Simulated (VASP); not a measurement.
**Gap of Cs2SnI6, level by level**

How far up the ladder of functionals must one climb to get the gap of Cs2SnI6 right? The levels: LDA, PBEsol, PBE, TB-mBJ, AM05, HSE06, PBE + SOC and TB-mBJ + SOC. LASPH is on for some levels and off for others; the table marks which. The start is a cell from a database of measured crystal structures.

Main program and level: VASP 6.6.1; LDA; plane waves and PAW (Cs_sv, Sn_d, I), in the first sound run; inputs show where later runs differ.

**What experiment says.**

For Cs2SnI6, cubic vacancy-ordered perovskite (precipitated from aqueous HI), “Changes in charge density vs changes in formal oxidation states: The case of Sn halide perovskites and their ordered vacancy analogues” (2017, arxiv:1705.01565) gives, by optical absorption: band gap (optical absorption gap, lower end of the halide series) 1.3 eV [optical absorption gap quoted as the end of a range over the halide series].

## (1) Starting point

It takes space group Fm-3m (No. 225, cubic). The conventional cell has a = 11.628 Å, b = 11.628 Å, c = 11.628 Å, α = 90.00°, β = 90.00°, γ = 90.00°. Cs has 12 I at 4.11 Å nearest. Nearest to Sn lie 6 I at 2.85 Å. Nearest to I lie 1 Sn at 2.85 Å and 4 Cs at 4.11 Å. Farther neighbours and most contacts between anions are not listed.

As a file:

```
Cs Sn I
1.0
     0.00000    5.81380    5.81380
     5.81380    0.00000    5.81380
     5.81380    5.81380    0.00000
Cs Sn I
2 1 6
Cartesian
  2.9069 2.9069 2.9069
  8.7207 8.7207 8.7207
  0.0000 0.0000 0.0000
  2.8529 5.8138 5.8138
  5.8138 2.8529 5.8138
  8.7747 5.8138 5.8138
  5.8138 8.7747 5.8138
  5.8138 5.8138 2.8529
  5.8138 5.8138 8.7747
```

## (2) Bands with LDA, k 2×2×2

The mesh alone shows little of the dispersion and can miss band extrema, so KPOINTS_OPT adds a path through the symmetry points after the self-consistent cycle. LDA, the lowest rung, knows the local density alone.

The input, INCAR:

```
SYSTEM = Cs2SnI6
PREC = Accurate
ENCUT = 400
EDIFF = 1E-06
NELM = 100
ISMEAR = 0
SIGMA = 0.02
LREAL = .FALSE.
ALGO = Normal
GGA = CA
NBANDS = 59
LORBIT = 11
LWAVE = .FALSE.
LCHARG = .FALSE.
NCORE = 8
```

The input, POSCAR:

```
Cs2SnI6
1.0
    0.0000000000      5.8138000000      5.8138000000
    5.8138000000      0.0000000000      5.8138000000
    5.8138000000      5.8138000000      0.0000000000
Cs Sn I
2 1 6
Direct
    0.2500000000      0.2500000000      0.2500000000
    0.7500000000      0.7500000000      0.7500000000
    0.0000000000      0.0000000000      0.0000000000
    0.7546400000      0.2453600000      0.2453600000
    0.2453600000      0.7546400000      0.2453600000
    0.2453600000      0.7546400000      0.7546400000
    0.7546400000      0.2453600000      0.7546400000
    0.2453600000      0.2453600000      0.7546400000
    0.7546400000      0.7546400000      0.2453600000
```

The input, KPOINTS:

```
Automatic mesh
0
Gamma
2 2 2
0 0 0
```

The input, KPOINTS_OPT:

```
Line mode
12
Line-mode
Reciprocal
  0.00000000   0.00000000   0.00000000 GAMMA
  0.50000000   0.00000000   0.50000000 X

  0.50000000   0.00000000   0.50000000 X
  0.50000000   0.25000000   0.75000000 W

  0.50000000   0.25000000   0.75000000 W
  0.37500000   0.37500000   0.75000000 K

  0.37500000   0.37500000   0.75000000 K
  0.00000000   0.00000000   0.00000000 GAMMA

  0.00000000   0.00000000   0.00000000 GAMMA
  0.50000000   0.50000000   0.50000000 L

  0.50000000   0.50000000   0.50000000 L
  0.62500000   0.25000000   0.62500000 U

  0.62500000   0.25000000   0.62500000 U
  0.50000000   0.25000000   0.75000000 W

  0.50000000   0.25000000   0.75000000 W
  0.50000000   0.50000000   0.50000000 L

  0.50000000   0.50000000   0.50000000 L
  0.37500000   0.37500000   0.75000000 K

  0.62500000   0.25000000   0.62500000 U
  0.50000000   0.00000000   0.50000000 X
```

Potentials, in the order of the species: Cs_sv, Sn_d and I (PBE family, release 64).

The run is started by

```bash
> mpirun -np 8 vasp_std
```

Output:

```text
[banner, memory and clock lines left out]
running    8 mpi-ranks, on    1 nodes
 distrk:  each k-point on    8 cores,    1 groups
 distr:  one band on    8 cores,    1 groups

 POSCAR found type information on POSCAR CsSnI
 POSCAR found :  3 types and       9 ions
|                                                                             |
|           W    W    AA    RRRRR   N    N  II  N    N   GGGG   !!!           |
|           W    W   A  A   R    R  NN   N  II  NN   N  G    G  !!!           |
|           W    W  A    A  R    R  N N  N  II  N N  N  G       !!!           |
|           W WW W  AAAAAA  RRRRR   N  N N  II  N  N N  G  GGG   !            |
|           WW  WW  A    A  R   R   N   NN  II  N   NN  G    G                |
|           W    W  A    A  R    R  N    N  II  N    N   GGGG   !!!           |
|                                                                             |
|     For optimal performance we recommend to set                             |
|       NCORE = 2 up to number-of-cores-per-socket                            |
|     NCORE specifies how many cores store one orbital (NPAR=cpu/NCORE).      |
|     This setting can greatly improve the performance of VASP for DFT.       |
|     The default, NCORE=1 might be grossly inefficient on modern             |
|     multi-core architectures or massively parallel machines. Do your        |
|     Unfortunately you need to use the default for GW and RPA                |
|     calculations (for HF NCORE is supported but not extensively tested      |
|     yet).                                                                   |
|                                                                             |

|                                                                             |
|               ----> ADVICE to this user running VASP <----                  |
|                                                                             |
|     You enforced a specific xc type in the INCAR file but a different       |
|     [... a line on the potential file left out ...]
|     I HOPE YOU KNOW WHAT YOU ARE DOING!                                     |
|                                                                             |

 LDA part: xc-table for (Slater(with rela. corr.)+CA(PZ))
 , standard interpolation
 POSCAR, INCAR and KPOINTS ok, starting setup
 FFT: planning ... GRIDC
 FFT: planning ... GRID_SOFT
 FFT: planning ... GRID
 WAVECAR not read
 entering main loop
       N       E                     dE             d eps       ncg     rms          rms(c)
DAV:   1     0.495682513664E+03    0.49568E+03   -0.24798E+04   354   0.892E+02
DAV:   2     0.375160358559E+02   -0.45817E+03   -0.43333E+03   418   0.203E+02
DAV:   3    -0.248534533857E+02   -0.62369E+02   -0.61733E+02   416   0.909E+01
DAV:   4    -0.272432145987E+02   -0.23898E+01   -0.23850E+01   436   0.212E+01
DAV:   5    -0.273321071886E+02   -0.88893E-01   -0.88880E-01   508   0.381E+00    0.697E+00
DAV:   6    -0.268311405172E+02    0.50097E+00   -0.58120E-01   468   0.439E+00    0.462E+00
DAV:   7    -0.267508535241E+02    0.80287E-01   -0.51937E-01   484   0.221E+00    0.126E+00
DAV:   8    -0.267459342298E+02    0.49193E-02   -0.13151E-01   452   0.155E+00    0.712E-01
DAV:   9    -0.267398121032E+02    0.61221E-02   -0.23465E-02   476   0.732E-01    0.319E-01
DAV:  10    -0.267387586419E+02    0.10535E-02   -0.39108E-03   468   0.236E-01    0.876E-02
DAV:  11    -0.267388414982E+02   -0.82856E-04   -0.32778E-04   468   0.524E-02    0.480E-02
DAV:  12    -0.267387938011E+02    0.47697E-04   -0.16862E-04   460   0.546E-02    0.248E-02
DAV:  13    -0.267387864784E+02    0.73227E-05   -0.12605E-05   476   0.190E-02    0.459E-03
DAV:  14    -0.267387865914E+02   -0.11296E-06   -0.13351E-06   340   0.358E-03
   1 F= -.26738787E+02 E0= -.26736750E+02  d E =-.407248E-02
 Start KPOINTS_OPT (optional k-point list driver)
k-point batch [1-3\120]
       N       E                     dE             ncg
DAV:   1     0.197519631666E+03   -0.37560E+03      362
DAV:   2    -0.115082901756E+04   -0.13483E+04      418
DAV:   3    -0.134385542494E+04   -0.19303E+03      409
DAV:   4    -0.135123103593E+04   -0.73756E+01      412
DAV:   5    -0.135150553392E+04   -0.27450E+00      476
DAV:   6    -0.135150913419E+04   -0.36003E-02      457
DAV:   7    -0.135150926347E+04   -0.12928E-03      508
DAV:   8    -0.135150926837E+04   -0.49055E-05      372
DAV:   9    -0.135150926865E+04   -0.27148E-06      284
[...]
k-point batch [118-120\120]
       N       E                     dE             ncg
DAV:   1     0.178939572211E+03   -0.32337E+04      362
DAV:   2    -0.118138438618E+04   -0.13603E+04      426
DAV:   3    -0.136763963214E+04   -0.18626E+03      454
DAV:   4    -0.137475426421E+04   -0.71146E+01      452
DAV:   5    -0.137503078453E+04   -0.27652E+00      556
DAV:   6    -0.137503442058E+04   -0.36361E-02      476
DAV:   7    -0.137503460317E+04   -0.18259E-03      572
DAV:   8    -0.137503460400E+04   -0.82741E-06      428
```

Wall time 74 s (8 MPI ranks of Intel Xeon 6975P-C (Granite Rapids), shared host); peak memory 1.3 GiB.

The logs omit lines about the potential files and the build; timing stands in the text.

From OUTCAR (step 2):

```text
ion  position               nearest neighbor table
   1  0.250  0.250  0.250-
   2  0.750  0.750  0.750-
   3  0.000  0.000  0.000-   4 2.85   5 2.85   6 2.85   7 2.85   8 2.85   9 2.85
   4  0.755  0.245  0.245-   3 2.85
   5  0.245  0.755  0.245-   3 2.85
   6  0.245  0.755  0.755-   3 2.85
   7  0.755  0.245  0.755-   3 2.85
   8  0.245  0.245  0.755-   3 2.85
   9  0.755  0.755  0.245-   3 2.85

  LATTYP: Found a face centered cubic cell.
 ALAT       =    11.6276000000

 Subroutine GETGRP returns: Found 48 space group operations
 (whereof 48 operations were pure point group operations)

The static configuration has the point symmetry O_h .

 Found      3 irreducible k-points:

   k-points           NKPTS =      3   k-points in BZ     NKDIM =      3   number of bands    NBANDS=     59

   dimension x,y,z NGX =    54 NGY =   54 NGZ =   54
   dimension x,y,z NGXF=   108 NGYF=  108 NGZF=  108

   ENCUT  =  400.0 eV  29.40 Ry    5.42 a.u.  13.41 13.41 13.41*2*pi/ulx,y,z

   NELECT =      74.0000    total number of electrons

 k-points in reciprocal lattice and weights: Automatic mesh
   0.00000000  0.00000000  0.00000000       0.125
   0.50000000  0.00000000  0.00000000       0.500
   0.50000000  0.50000000  0.00000000       0.375

 average (electrostatic) potential at core
       1 -48.1097       2 -48.1097       3-104.8041       4 -92.7920       5 -92.7920
       6 -92.7920       7 -92.7920       8 -92.7920       9 -92.7920

 E-fermi :   1.7152

 k-point     1 :       0.0000    0.0000    0.0000
  band No.  band energies     occupation
    ...
     34       1.2164      2.00000
     35       1.7015      1.66753
     36       1.7015      1.66753
     37       1.7015      1.66753
     38       1.7152      0.99999
     39       5.4853      0.00000
     40       5.5844      0.00000
     41       5.5844      0.00000
     42       5.5844      0.00000
     43       5.9620      0.00000
    ...

 k-point     2 :       0.5000    0.0000    0.0000
  band No.  band energies     occupation
    ...
     33       1.2200      2.00000
     34       1.2200      2.00000
     35       1.3117      2.00000
     36       1.4089      2.00000
     37       1.4089      2.00000
     38       2.7381      0.00000
     39       5.0229      0.00000
     40       6.6459      0.00000
     41       6.6514      0.00000
     42       6.7517      0.00000
    ...

 k-point     3 :       0.5000    0.5000    0.0000
  band No.  band energies     occupation
    ...
     33       0.6758      2.00000
     34       0.9666      2.00000
     35       0.9666      2.00000
     36       1.0710      2.00000
     37       1.6681      1.99914
     38       3.1027      0.00000
     39       6.1302      0.00000
     40       6.1302      0.00000
     41       6.2630      0.00000
     42       7.2708      0.00000
    ...

  Total       -1.4339258     -1.4339258     -1.4339258     -0.0000000     -0.0000000      0.0000000
  in kB       -5.8455719     -5.8455719     -5.8455719     -0.0000000     -0.0000000      0.0000000
  external PRESSURE =      -5.8455719 kB  Pullay stress =       0.0000000 kB

  energy-cutoff  :      400.00
  volume of cell :      393.02
      direct lattice vectors                 reciprocal lattice vectors
     0.000000000  5.813800000  5.813800000    -0.086002270  0.086002270  0.086002270
     5.813800000  0.000000000  5.813800000     0.086002270 -0.086002270  0.086002270
     5.813800000  5.813800000  0.000000000     0.086002270  0.086002270 -0.086002270

 POSITION                                       TOTAL-FORCE (eV/Angst)
 -----------------------------------------------------------------------------------
      2.90690      2.90690      2.90690        -0.000000     -0.000000     -0.000000
      8.72070      8.72070      8.72070        -0.000000      0.000000     -0.000000
      0.00000      0.00000      0.00000         0.000000     -0.000000      0.000000
      2.85295      5.81380      5.81380         0.113070     -0.000000      0.000000
      5.81380      2.85295      5.81380         0.000000      0.113070      0.000000
      8.77465      5.81380      5.81380        -0.113070     -0.000000      0.000000
      5.81380      8.77465      5.81380         0.000000     -0.113070      0.000000
      5.81380      5.81380      2.85295         0.000000     -0.000000      0.113070
      5.81380      5.81380      8.77465         0.000000     -0.000000     -0.113070
 -----------------------------------------------------------------------------------
    total drift:                               -0.000000     -0.000000     -0.000000

  FREE ENERGIE OF THE ION-ELECTRON SYSTEM (eV)
  ---------------------------------------------------
  free  energy   TOTEN  =       -26.7387865914 eV

  energy  without entropy=      -26.7347141115  energy(sigma->0) =      -26.73675035

 total charge
# of ion       s       p       d       tot
------------------------------------------
    1        1.888   4.661   0.023   6.572
    2        1.888   4.661   0.023   6.572
    3        1.084   0.968  10.094  12.146
    4        1.516   2.760   0.012   4.287
    5        1.516   2.760   0.012   4.287
    6        1.516   2.760   0.012   4.287
    7        1.516   2.760   0.012   4.287
    8        1.516   2.760   0.012   4.287
    9        1.516   2.760   0.012   4.287
--------------------------------------------------
tot         13.954  26.850  10.211  51.014
```

The k-mesh is coarse for a metal. Spin-orbit coupling is off here; with elements this heavy it splits and shifts levels by tenths of an eV or more. The PAW data sets were made with PBE, though LDA sets exist; this is a small mismatch.

This step gave:

| Quantity | Value |
| --- | --- |
| SCF cycles | 14 |
| electrons | 74 |
| bands | 59 |
| irreducible k-points | 3 |
| symmetry operations | 48 |
| free energy (TOTEN) | -26.74 eV |
| energy at zero smearing | -26.74 eV |
| Fermi energy | 1.715 eV |
| pressure | -0.5846 GPa |
| metallic | yes |

Electronic bands along the path, in eV, zero at the Fermi level; # counts the bands kept:

```
          point    #21    #22    #23    #24   #25   #26   #27   #28
              Γ  -0.50  -0.01  -0.01  -0.01  0.00  3.77  3.87  3.87
0.45 of the way  -0.62  -0.39  -0.39  -0.03  0.69  4.15  4.15  4.26
              X  -0.75  -0.75  -0.64  -0.05  1.39  4.41  4.41  4.55
0.45 of the way  -0.81  -0.77  -0.64  -0.13  1.39  4.40  4.46  4.58
              W  -0.79  -0.64  -0.42  -0.42  1.39  4.37  4.57  4.57
0.45 of the way  -0.76  -0.64  -0.58  -0.28  1.37  4.24  4.59  4.68
              K  -0.74  -0.71  -0.63  -0.19  1.35  4.12  4.59  4.78
0.55 of the way  -0.46  -0.31  -0.27  -0.17  0.69  3.82  4.21  4.47
              Γ  -0.50  -0.01  -0.01  -0.01  0.00  3.77  3.87  3.87
0.45 of the way  -0.47  -0.19  -0.19  -0.13  0.52  3.67  4.25  4.37
              L  -0.50  -0.40  -0.31  -0.31  1.02  3.31  4.93  4.94
0.45 of the way  -0.58  -0.51  -0.46  -0.29  1.15  3.59  4.85  4.99
              U  -0.74  -0.71  -0.63  -0.19  1.35  4.12  4.59  4.78
0.45 of the way  -0.75  -0.64  -0.61  -0.25  1.37  4.21  4.59  4.70
              W  -0.79  -0.64  -0.42  -0.42  1.39  4.37  4.57  4.57
0.45 of the way  -0.65  -0.64  -0.39  -0.35  1.24  3.80  4.76  4.91
              L  -0.50  -0.40  -0.31  -0.31  1.02  3.31  4.93  4.94
0.45 of the way  -0.58  -0.51  -0.46  -0.29  1.15  3.59  4.85  4.99
              K  -0.74  -0.71  -0.63  -0.19  1.35  4.12  4.59  4.78
      jump to U  -0.74  -0.71  -0.63  -0.19  1.35  4.12  4.59  4.78
0.45 of the way  -0.82  -0.74  -0.64  -0.10  1.38  4.31  4.54  4.57
              X  -0.75  -0.75  -0.64  -0.05  1.39  4.41  4.41  4.55
```

Of the projections kept (Cs, Sn, I), the largest for each band there; the rest of the weight can lie on other orbitals:

```
point     #21     #22     #23     #24     #25      #26      #27      #28
    Γ  I 0.93  I 1.00  I 1.00  I 1.00  I 0.58   I 0.66  Sn 0.50  Sn 0.50
    X  I 0.96  I 0.96  I 0.94  I 1.00  I 0.66  Sn 0.56  Sn 0.56  Sn 0.54
    W  I 0.94  I 0.96  I 0.99  I 0.99  I 0.66  Sn 0.54  Sn 0.56  Sn 0.56
    K  I 0.95  I 0.99  I 0.97  I 0.99  I 0.65  Sn 0.57  Sn 0.56  Sn 0.54
    Γ  I 0.93  I 1.00  I 1.00  I 1.00  I 0.58   I 0.66  Sn 0.51  Sn 0.50
    L  I 0.97  I 1.00  I 0.97  I 0.97  I 0.64  Sn 0.64   I 0.56   I 0.52
```

Force by atom:

```
atom  x (eV/Å)  y (eV/Å)  z (eV/Å)   size
 Cs1     0.000     0.000     0.000  0.000
 Cs2     0.000     0.000     0.000  0.000
 Sn3     0.000     0.000     0.000  0.000
  I4     0.113     0.000     0.000  0.113
  I5     0.000     0.113     0.000  0.113
  I6    -0.113     0.000     0.000  0.113
  I7     0.000    -0.113     0.000  0.113
  I8     0.000     0.000     0.113  0.113
  I9     0.000     0.000    -0.113  0.113
```

At the points sampled the bands stay 0.01 eV apart, which the smearing bridges, so the run fills both edges in part.

(Continued in part 2 of 5.)

[Lines on the potential files, build, host, timing and source positions are cut from VASP's logs without a mark.]

[Logs are printed without paths, hosts, clocks, repeated set-up lines and the standing remarks that a program may print on its own settings, such as how far it seeks lower states.]

[Hosts, paths, dates, database ids (printed as entryN), source tags and the programs' standing remarks are cut or masked in the printed files.]

[A measured line is paired with the nearest computed mode of its activity, which favours agreement.]

[In band tables of VASP the shares of atoms and orbitals are scaled to a sum of 1 inside the atoms' spheres.]
